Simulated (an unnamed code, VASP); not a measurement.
# AlN in two plane-wave programs

One calculation is typed for both programs; each brings its own data sets. How far apart do they land? The structure shown is the end of the unnamed-code relaxation below.

Main program and level: unnamed code; plane waves, with VASP 6.6.1 beside it; r2SCAN.

## 1. Starting point

It takes space group P6_3mc (No. 186, hexagonal). The conventional cell has a = 3.048 Å, b = 3.048 Å, c = 4.861 Å, α = 90.00°, β = 90.00°, γ = 120.00°. Al has 4 N at 1.85 to 1.86 Å nearest. Nearest to N lie 4 Al at 1.85 to 1.86 Å. Farther neighbours and most contacts between anions are not listed.

As a file:

```cif
data_structure
_symmetry_space_group_name_H-M 'P 1'
_symmetry_Int_Tables_number 1
_cell_length_a 3.0480
_cell_length_b 3.0480
_cell_length_c 4.8607
_cell_angle_alpha 90.000
_cell_angle_beta 90.000
_cell_angle_gamma 120.000
_cell_volume 39.11
loop_
_atom_site_label
_atom_site_type_symbol
_atom_site_fract_x
_atom_site_fract_y
_atom_site_fract_z
_atom_site_occupancy
Al1 Al 0.33333 0.66667 0.99848 1
Al2 Al 0.66667 0.33333 0.49848 1
N3 N 0.33333 0.66667 0.38152 1
N4 N 0.66667 0.33333 0.88152 1
```

## 2. The unnamed code: relaxation, r2SCAN

The unnamed code runs on its PAW soft_1 files.

This run makes the geometry at which the two programs are then compared.

File input.yaml:

```yaml
crystal:
  lattice:
    - [3.0431801599, 0.0, 0.0]
    - [-1.52159008, 2.6354713267, 0.0]
    - [0.0, 0.0, 4.8760715577]
  atoms:
    - { symbol: Al, position: [0.3333333333, 0.6666666667, -0.0008294991] }
    - { symbol: Al, position: [0.6666666667, 0.3333333333, 0.4991705009] }
    - { symbol: "N", position: [0.3333333333, 0.6666666667, 0.3808294991] }
    - { symbol: "N", position: [0.6666666667, 0.3333333333, 0.8808294991] }
kpoints:
  mp_grid: { grid: [6, 6, 4] }
hamiltonian:
  xc: r2scan
  pseudopotentials: { kind: paw, paw: { folder: soft_1 } }
scf:
  occupations: { method: gaussian, width: 0.02 }
output:
  forces: true
  stress: true
  eigenvalues: true
basis:
  ecutwfc: 600.0
relax:
  adjacent_minimum: "off"
  f_tol: 0.001
  max_steps: 60
  cell: { stress_tol: 0.02, fix: [volume] }
```

Command:

```bash
$ dft run input.yaml --threads 4 --pin off --max-ram 9216MiB --backend cpu --events-out ev --progress --plain --runs-dir out
```

Numbers of over 12 decimals in the logs are rounded to 6 here.

The program printed:

```text
Engine: dft, x86_64-unknown-linux-gnu
Pseudopotentials: kind: paw
Pseudopotential: Al, paw, valence charge 3, recommended cutoff 500 eV (meta_gga), soft_1/Al.paw
Pseudopotential: N, paw, valence charge 5, recommended cutoff 500 eV (meta_gga), soft_1/N.paw
Functional definition: r2SCAN
  parameter k0 = 0.174
  parameter k1 = 0.065
  parameter a1 = 4.9479
  exchange = r2scan_x(k0 = k0, k1 = k1, a1 = a1)
  correlation = r2scan_c
Crystal: 4 atoms, lattice volume = 39.107 Å³
Basis set: ecut = 600 eV, 1315 PW (Γ), exchange–correlation on 100×100×160 points (64 copies of the dense FFT grid, shifted against one another)
Bands: 12, of which v1, the nominal top of the filled ones, is band 8 counted from 1 (7 counted from 0)
Symmetry: 12 space group operations
Space group: P63mc (ITA 186), of the structure as read, at distance tolerance 3.4e-5 Å
k-points: 21 of 144 (time reversal used)
Non-local potential: Al, projectors of the file, l = 0: 2, l = 1: 2, l = 2: 1
Non-local potential: N, projectors of the file, l = 0: 2, l = 1: 2, l = 2: 1
PAW form: soft (Blöchl's): semilocal exchange-correlation on the pseudo side does not see the compensation charge
PAW frozen core: Al, regenerated for the run's functional (the file was generated under x = pbe(κ = 0.804, μ = 0.219515), c = pbe(β = 0.066725))
PAW frozen core: N, regenerated for the run's functional (the file was generated under x = pbe(κ = 0.804, μ = 0.219515), c = pbe(β = 0.066725))
PAW one-centre angular grid: Al, 302 points (default); XC on 160 Gauss nodes
PAW one-centre angular grid: N, 302 points (default); XC on 160 Gauss nodes
Initial density: superposition of atomic densities (chi_scale 0.1, normalization cell, long waves kept (reshape's long-wave potential 0.00 eV rms))
Initial wavefunctions: pseudopotential atomic-orbital guess
Functional: x = r2scan, c = r2scan; τ floored in thin density (d = 2e-4 eV/Å³)
SCF iter   1: F=—  HF=-1859.133377 eV  |F-HF|=—  |Δ(HF+E_count)|=         —  Δρ=1.46e-1  dr2=9.90e0  dr2_τ=1.22e0  ethr=3.10e-3  ⟨swp⟩=6.0  Hψ=1651  notcnv=0
preconditioner: auto → none  [insulator: Δε(μ)=6.291 eV  Ē_g=15.777 eV  σ=0.020 eV  W_gap=1.00  n_scr=2 (ndim 8)  ℏωp=23.8 eV  f_vac=0.000  D(μ)=0.00/eV (n_scr^D=0)  ε∞_Penn≈3.3]
SCF iter   2: F=—  HF=-1856.870514 eV  |F-HF|=—  |Δ(HF+E_count)|=    2.26e0  Δρ=6.40e-2  dr2=7.40e-1  dr2_τ=3.99e-1  ethr=3.10e-3  ⟨swp⟩=3.1  Hψ=797  notcnv=0
SCF iter   3: F=—  HF=-1856.860228 eV  |F-HF|=—  |Δ(HF+E_count)|=   1.03e-2  Δρ=2.44e-2  dr2=1.20e-1  dr2_τ=7.55e-3  ethr=3.10e-3  ⟨swp⟩=2.6  Hψ=589  notcnv=0
SCF iter   4: F=—  HF=-1856.866138 eV  |F-HF|=—  |Δ(HF+E_count)|=   5.91e-3  Δρ=1.81e-3  dr2=9.11e-4  dr2_τ=6.68e-5  ethr=7.52e-4  ⟨swp⟩=2.8  Hψ=499  notcnv=0
SCF iter   5: F=—  HF=-1856.866039 eV  |F-HF|=—  |Δ(HF+E_count)|=   9.84e-5  Δρ=4.11e-4  dr2=7.11e-5  dr2_τ=2.08e-6  ethr=5.69e-6  ⟨swp⟩=2.6  Hψ=439  notcnv=0
SCF iter   6: F=—  HF=-1856.866021 eV  |F-HF|=—  |Δ(HF+E_count)|=   1.85e-5  Δρ=1.92e-5  dr2=9.43e-8  dr2_τ=1.05e-8  ethr=6.25e-10  ⟨swp⟩=4.9  Hψ=1597  notcnv=0
SCF iter   7: F=-1856.866021 eV  HF=-1856.866021 eV  |F-HF|=2.07e-9  |Δ(HF+E_count)|=   6.17e-8  Δρ=3.64e-6  dr2=4.15e-9  dr2_τ=2.03e-10  ethr=5.90e-10  ⟨swp⟩=2.1  Hψ=889  notcnv=0
SCF 1 converged in 7 iterations: F = -1856.866021 eV  dr2 = 4.15e-9
  greatest PAW one-centre occupation: 0.802 electrons in one spin orbital (limit 2), on the N atom at site 3 (counted from 0), in its partial waves of l = 0
relax step   1: F+E_penalty+E_count = -1856.86602065 eV  Δ(F+E_penalty+E_count) = +0.000e0 eV  max|allowed force component| = 2.826e-2 eV/Å  Δτ_max = 0.0000 Å  P = +14.694 GPa  Ω = 39.107 Å³  fix = [volume]  reactions: volume +14.694 GPa  (7 SCF iters, dr2 threshold 1.00e-7 eV, accepted)
[...]
relax step   2: F+E_penalty+E_count = -1856.86647898 eV  Δ(F+E_penalty+E_count) = -4.583e-4 eV  max|allowed force component| = 2.587e-2 eV/Å  Δτ_max = 0.0015 Å  P = +14.647 GPa  Ω = 39.107 Å³  energy of the carried Pulay correction = +3.985e-18 eV  fix = [volume]  reactions: volume +14.647 GPa  (3 SCF iters, dr2 threshold 4.00e-7 eV, accepted)
[...]
relax step   3: F+E_penalty+E_count = -1856.86659223 eV  Δ(F+E_penalty+E_count) = -1.133e-4 eV  max|allowed force component| = 1.467e-2 eV/Å  Δτ_max = 0.0013 Å  P = +14.611 GPa  Ω = 39.107 Å³  energy of the carried Pulay correction = -1.993e-18 eV  fix = [volume]  reactions: volume +14.611 GPa  (4 SCF iters, dr2 threshold 5.23e-8 eV, accepted)
[...]
relax step   4: F+E_penalty+E_count = -1856.86660631 eV  Δ(F+E_penalty+E_count) = -1.407e-5 eV  max|allowed force component| = 5.434e-5 eV/Å  Δτ_max = 0.0005 Å  P = +14.606 GPa  Ω = 39.107 Å³  fix = [volume]  reactions: volume +14.606 GPa  (3 SCF iters, dr2 threshold 3.58e-8 eV, accepted)
[...]
relax step   5: F+E_penalty+E_count = -1856.86660237 eV  Δ(F+E_penalty+E_count) = +3.933e-6 eV  max|allowed force component| = 5.627e-5 eV/Å  Δτ_max = 0.0000 Å  P = +14.606 GPa  Ω = 39.107 Å³  fix = [volume]  reactions: volume +14.606 GPa  stress off target by 6.55e-4 GPa on what of the cell is left free  SCF on the basis re-selected at this cell (its energy is not comparable with the rows above)  (4 SCF iters)
basis re-selected at this cell: Δ(F+E_penalty+E_count) = +3.933e-6 eV, ΔP = -0.000 GPa vs the last step (what re-selecting the basis moved, of the pressure what is left beyond the Pulay correction that the steps carried, after the strain that the cell walked since its last selection, with what the two solves' SCF thresholds leave and, on support functions, any second-order correction that the steps lacked; it is no m [...]
SCF converged after 4 iterations
Free energy (F): -1856.866602 eV
Harris-Foulkes:  -1856.866602 eV  (|F-HF|=2.96e-12)
Internal energy: -1856.866602 eV  (E = F + TS)
E sigma→0 (E₀):  -1856.866602 eV
Fermi energy:    10.345712 eV
--- Per-component energies (eV) ---
  E_band       = 31.704711
  E_kinetic    = 321.454127
  E_local      = -410.069281  (includes V_loc(G=0)·N_el)
  E_nonlocal   = 88.239871
  E_hartree    = 153.922805
  E_xc         = -194.403542
  E_vxc        = -238.156937  (∫ρ·V_xc dr)
  E_paw        = -1210.878584  (= ΣΔE_a)
  E_vpaw       = -50.232414  (= ΣTr[D̂ρ^β])
  E_aug_tail   = 0.000049  (compensation charges beyond the density's cutoff)
  E_vtau       = 12.623655  (kinetic-family band-sum trace: ∫τ·v_τ [+ j·A + Jᵃ·Aᵃ] dr)
  E_ewald      = -604.952702
  E_core_change = -0.179346  (= ΣΔE_core)
  E_smearing   = -0.000000  (= −TS)
  E_closure    = 0.000000  (closes the sum)
  Σ components = -1856.866602   (vs F -1856.866602, Δ=0.00e0)
--- Forces (eV/Å), atoms counted from 1 ---
  atom   1  Al    -0.00000000     0.00000000    -0.00004154
  atom   2  Al     0.00000000    -0.00000000    -0.00004154
  atom   3  N      0.00000000    -0.00000000     0.00007101
  atom   4  N     -0.00000000     0.00000000     0.00007101
  max |Σ_I F_I| component: 5.89e-5 eV/Å
--- Stress (GPa, compression-positive) ---
       14.605403       0.000000      -0.000000
        0.000000      14.605403       0.000000
       -0.000000       0.000000      14.606385
  P = ⅓ Tr σ = 14.6057 GPa (146.057 kbar)
--- Band table (eV; the first three rows and the last of 21) ---
  k-point 0: bands = [... 4 lower, 6.6494, 7.3392, 7.3392, 7.6370, 13.0544, 15.6507, 19.7839, 20.0533]
  k-point 1: bands = [... 4 lower, 6.7453, 6.7453, 7.2330, 7.2330, 14.0091, 15.7652, 19.4177, 20.0008]
  k-point 2: bands = [... 4 lower, 6.9840, 6.9840, 6.9840, 6.9840, 15.3879, 15.3879, 19.4825, 19.4825]
  k-point 20: bands = [... 4 lower, 3.4415, 3.4415, 6.7982, 6.7982, 15.9982, 15.9982, 16.6381, 16.6381]
--- Relaxed structure (4 steps of the walk, 4 accepted, 1 SCFs on fresh bases) ---
  F+E_penalty+E_count = -1856.86660237 eV   max|allowed force component| = 5.627e-5 eV/Å   (the final SCF, on the basis selected at the relaxed cell)
  cell:  # Å, volume = 39.1071 Å³
    - [3.048002, 2.8913282516202105e-11, 0]
    - [-1.524001, 2.639647, 0]
    - [0, 0, 4.860657]
  atoms:
    - { symbol: Al, position: [0.333333, 0.666667, -0.00151934] }
    - { symbol: Al, position: [0.666667, 0.333333, 0.498481] }
    - { symbol: N, position: [0.333333, 0.666667, 0.381519] }
    - { symbol: N, position: [0.666667, 0.333333, 0.881519] }
```

The job ended after 40 s (4 threads of Intel Xeon at 2.50GHz (Skylake/Cascade Lake), shared host; peak memory 0.46 GiB).

In the SCF lines HF is the Harris–Foulkes energy and dr2 the Hartree energy of the density residual, in eV; the loop may stop once dr2 is under the threshold and the program's other checks hold. Hψ counts applications of the Hamiltonian.

## 3. VASP: single point, r2SCAN, pair 1

The same cell, functional, mesh and smearing now go to VASP, with its own data sets.

Lines of VASP's logs that name or quote its potential files are left out.

File INCAR:

```
SYSTEM = AlN
PREC = Accurate
ENCUT = 660
EDIFF = 1E-06
NELM = 120
ISMEAR = 0
SIGMA = 0.02
LREAL = .FALSE.
ALGO = Normal
METAGGA = R2SCAN
LASPH = .TRUE.
NBANDS = 14
LORBIT = 11
LWAVE = .FALSE.
LCHARG = .FALSE.
ISIF = 2
GGA_COMPAT = .FALSE.
EFERMI = MIDGAP
LMIXTAU = .TRUE.
KPAR = 2
```

File POSCAR:

```
AlN
1.0
    3.0480017366      0.0000000000      0.0000000000
   -1.5240008683      2.6396469347      0.0000000000
    0.0000000000      0.0000000000      4.8606570270
Al N
2 2
Direct
    0.3333333334      0.6666666668      0.9984806600
    0.6666666668      0.3333333334      0.4984806600
    0.3333333334      0.6666666668      0.3815193400
    0.6666666668      0.3333333334      0.8815193400
```

File KPOINTS:

```
Automatic mesh
0
Gamma
6 6 4
0 0 0
```

The projector-augmented-wave data sets are Al and N (PBE family, release 64).

Command:

```bash
$ mpirun -np 2 vasp_std
```

The program printed:

```text
[banner, memory and clock lines left out]
running    2 mpi-ranks, on    1 nodes
 distrk:  each k-point on    1 cores,    2 groups
 distr:  one band on    1 cores,    1 groups

 POSCAR found type information on POSCAR AlN
 POSCAR found :  2 types and       4 ions
|                                                                             |
|               ----> ADVICE to this user running VASP <----                  |
|                                                                             |
|     You enforced a specific xc type in the INCAR file but a different       |
|     [... a line on the potential file left out ...]
|     I HOPE YOU KNOW WHAT YOU ARE DOING!                                     |
|                                                                             |

 LDA part: xc-table for (None), standard interpolation
 POSCAR, INCAR and KPOINTS ok, starting setup
 FFT: planning ... GRIDC
 FFT: planning ... GRID_SOFT
 FFT: planning ... GRID
 WAVECAR not read
 entering main loop
       N       E                     dE             d eps       ncg     rms          rms(c)
DAV:   1     0.523377628879E+02    0.52338E+02   -0.90796E+03   588   0.130E+03
DAV:   2    -0.423273499597E+02   -0.94665E+02   -0.85658E+02   844   0.260E+02
DAV:   3    -0.471169381019E+02   -0.47896E+01   -0.47699E+01   804   0.618E+01
DAV:   4    -0.471535143234E+02   -0.36576E-01   -0.36572E-01   684   0.625E+00
DAV:   5    -0.471540089658E+02   -0.49464E-03   -0.49459E-03   804   0.726E-01    0.131E+01
DAV:   6    -0.388097689634E+02    0.83442E+01   -0.11572E+01   720   0.273E+01    0.590E+00
DAV:   7    -0.378669316862E+02    0.94284E+00   -0.11083E+00   660   0.943E+00    0.323E+00
DAV:   8    -0.399320777542E+02   -0.20651E+01   -0.10848E+00   678   0.108E+01    0.231E+00
DAV:   9    -0.381186712849E+02    0.18134E+01   -0.79155E-01   594   0.101E+01    0.556E-01
DAV:  10    -0.380904741455E+02    0.28197E-01   -0.67588E-02   672   0.292E+00    0.542E-01
DAV:  11    -0.382005184321E+02   -0.11004E+00   -0.21633E-02   624   0.136E+00    0.397E-01
DAV:  12    -0.382996487831E+02   -0.99130E-01   -0.19520E-02   588   0.160E+00    0.242E-01
DAV:  13    -0.383452234796E+02   -0.45575E-01   -0.17041E-02   594   0.124E+00    0.135E-01
DAV:  14    -0.383454958494E+02   -0.27237E-03   -0.91448E-04   696   0.360E-01    0.110E-01
DAV:  15    -0.383463373160E+02   -0.84147E-03   -0.59011E-04   684   0.322E-01    0.545E-02
DAV:  16    -0.383466443892E+02   -0.30707E-03   -0.14874E-04   654   0.164E-01    0.196E-02
DAV:  17    -0.383466427605E+02    0.16287E-05   -0.12892E-05   804   0.412E-02    0.924E-03
DAV:  18    -0.383466585317E+02   -0.15771E-04   -0.61345E-06   678   0.316E-02    0.154E-02
DAV:  19    -0.383466536042E+02    0.49275E-05   -0.28978E-06   682   0.199E-02    0.747E-03
DAV:  20    -0.383466561928E+02   -0.25886E-05   -0.13512E-06   450   0.141E-02    0.161E-03
DAV:  21    -0.383466536660E+02    0.25267E-05   -0.26226E-07   366   0.492E-03    0.563E-04
DAV:  22    -0.383466547889E+02   -0.11228E-05   -0.11560E-07   342   0.402E-03    0.664E-04
DAV:  23    -0.383466548045E+02   -0.15599E-07   -0.10699E-08   336   0.149E-03
   1 F= -.38346655E+02 E0= -.38346655E+02  d E =0.000000E+00
```

OUTCAR, selected parts (step 3):

```text
ion  position               nearest neighbor table
   1  0.333  0.667  0.998-   4 1.85   4 1.85   4 1.85   3 1.86   2 3.00   2 3.00   2 3.00   2 3.00
                             2 3.00   2 3.00
   2  0.667  0.333  0.498-   3 1.85   3 1.85   3 1.85   4 1.86   1 3.00   1 3.00   1 3.00   1 3.00
                             1 3.00   1 3.00
   3  0.333  0.667  0.382-   2 1.85   2 1.85   2 1.85   1 1.86
   4  0.667  0.333  0.882-   1 1.85   1 1.85   1 1.85   2 1.86

  LATTYP: Found a hexagonal cell.
 ALAT       =     3.0480017366
 C/A-ratio  =     1.5947028404

 Subroutine GETGRP returns: Found 12 space group operations
 (whereof  6 operations were pure point group operations)

The static configuration has the point symmetry C_3v.
 The point group associated with its full space group is C_6v.

 Found     21 irreducible k-points:

   k-points           NKPTS =     21   k-points in BZ     NKDIM =     21   number of bands    NBANDS=     14

   dimension x,y,z NGX =    28 NGY =   28 NGZ =   42
   dimension x,y,z NGXF=    56 NGYF=   56 NGZF=   84

   ENCUT  =  660.0 eV  48.51 Ry    6.96 a.u.   6.38  6.38 10.18*2*pi/ulx,y,z

   NELECT =      16.0000    total number of electrons

 k-points in reciprocal lattice and weights: Automatic mesh
   0.00000000  0.00000000  0.00000000       0.007
   0.16666667  0.00000000  0.00000000       0.042
   0.33333333 -0.00000000  0.00000000       0.042
   0.50000000  0.00000000  0.00000000       0.021
   0.16666667  0.16666667  0.00000000       0.042
   0.33333333  0.16666667  0.00000000       0.083
   0.33333333  0.33333333  0.00000000       0.014
   0.00000000  0.00000000  0.25000000       0.014
   0.16666667  0.00000000  0.25000000       0.083
[...]
0.33333333  0.16666667  0.50000000       0.083
   0.33333333  0.33333333  0.50000000       0.014

 average (electrostatic) potential at core
       1 -73.6453       2 -73.6453       3 -62.0200       4 -62.0200

 E-fermi :   9.3048

 k-point     1 :       0.0000    0.0000    0.0000
  band No.  band energies     occupation
    ...
      4       5.5823      2.00000
      5       5.5823      2.00000
      6       6.2709      2.00000
      7       6.2709      2.00000
      8       6.5697      2.00000
      9      12.0398      0.00000
     10      14.6026      0.00000
     11      18.7308      0.00000
     12      18.9882      0.00000
     13      18.9882      0.00000
    ...

 k-point     2 :       0.1667    0.0000    0.0000
  band No.  band energies     occupation
    ...
      4       4.1202      2.00000
      5       4.9876      2.00000
      6       5.1629      2.00000
      7       6.2010      2.00000
      8       6.3842      2.00000
      9      13.2959      0.00000
     10      15.6448      0.00000
     11      16.8771      0.00000
     12      17.6639      0.00000
     13      20.0923      0.00000
    ...

 k-point     3 :       0.3333   -0.0000    0.0000
  band No.  band energies     occupation
    ...
      4       1.8656      2.00000
      5       3.0630      2.00000
      6       4.5369      2.00000
      7       5.6391      2.00000
      8       5.9416      2.00000
      9      13.8229      0.00000
     10      14.1473      0.00000
     11      15.9058      0.00000
     12      18.3621      0.00000
     13      19.1293      0.00000
    ...

  Total        3.5118201      3.5118201      3.5109742      0.0000000      0.0000000      0.0000000
  in kB      143.8754882    143.8754882    143.8408340      0.0000000      0.0000000      0.0000000
  external PRESSURE =     143.8639368 kB  Pullay stress =       0.0000000 kB

  energy-cutoff  :      660.00
  volume of cell :       39.11
      direct lattice vectors                 reciprocal lattice vectors
     3.048001737  0.000000000  0.000000000     0.328083803  0.189419272  0.000000000
    -1.524000868  2.639646935  0.000000000     0.000000000  0.378838543  0.000000000
     0.000000000  0.000000000  4.860657027     0.000000000  0.000000000  0.205733504

 POSITION                                       TOTAL-FORCE (eV/Angst)
 -----------------------------------------------------------------------------------
      0.00000      1.75976      4.85327         0.000000      0.000000      0.002381
      1.52400      0.87988      2.42294        -0.000000      0.000000      0.002381
      0.00000      1.75976      1.85443        -0.000000      0.000000     -0.002381
      1.52400      0.87988      4.28476         0.000000     -0.000000     -0.002381
 -----------------------------------------------------------------------------------
    total drift:                               -0.000000     -0.000000      0.006645

  FREE ENERGIE OF THE ION-ELECTRON SYSTEM (eV)
  ---------------------------------------------------
  free  energy   TOTEN  =       -38.3466548045 eV

  energy  without entropy=      -38.3466548045  energy(sigma->0) =      -38.34665480

 total charge
# of ion       s       p       d       tot
------------------------------------------
    1        0.379   0.485   0.000   0.864
    2        0.379   0.485   0.000   0.864
    3        1.233   2.720   0.000   3.953
    4        1.233   2.720   0.000   3.953
--------------------------------------------------
tot          3.224   6.409   0.000   9.633

[... 3 further parts left out ...]
```

The run ends at a pressure of 14.39 GPa, with forces up to 0.0024 eV/Å.

## 4. Comparison

Known differences besides the potentials themselves: VASP keeps PBE cores, the unnamed code makes them for the functional; the cutoff is 600 eV in the unnamed code and 660 eV in VASP; the unnamed code's pressure holds a Pulay correction, VASP's none. Total energies have different zeros and are not compared.

Both answers:

```tsv
quantity	unnamed code	VASP	difference
pressure (GPa)	14.61	14.39	+0.22
gap on the k mesh (eV)	5.417	5.470	-0.053
```

The largest component of a force difference here is 2 meV/Å. A gap on the mesh is an upper bound, since the band edges may lie between its points.

(Continued in part 2 of 2.)

[Lines on the potential files, build, host, timing and source positions are cut from VASP's logs without a mark.]

[Logs are printed without paths, hosts, clocks, repeated set-up lines and the standing remarks that a program may print on its own settings, such as how far it seeks lower states.]

[Hosts, paths, dates, database ids (printed as entryN), source tags and the programs' standing remarks are cut or masked in the printed files.]

[VASP runs that did not converge can be left out without a line of their own.]
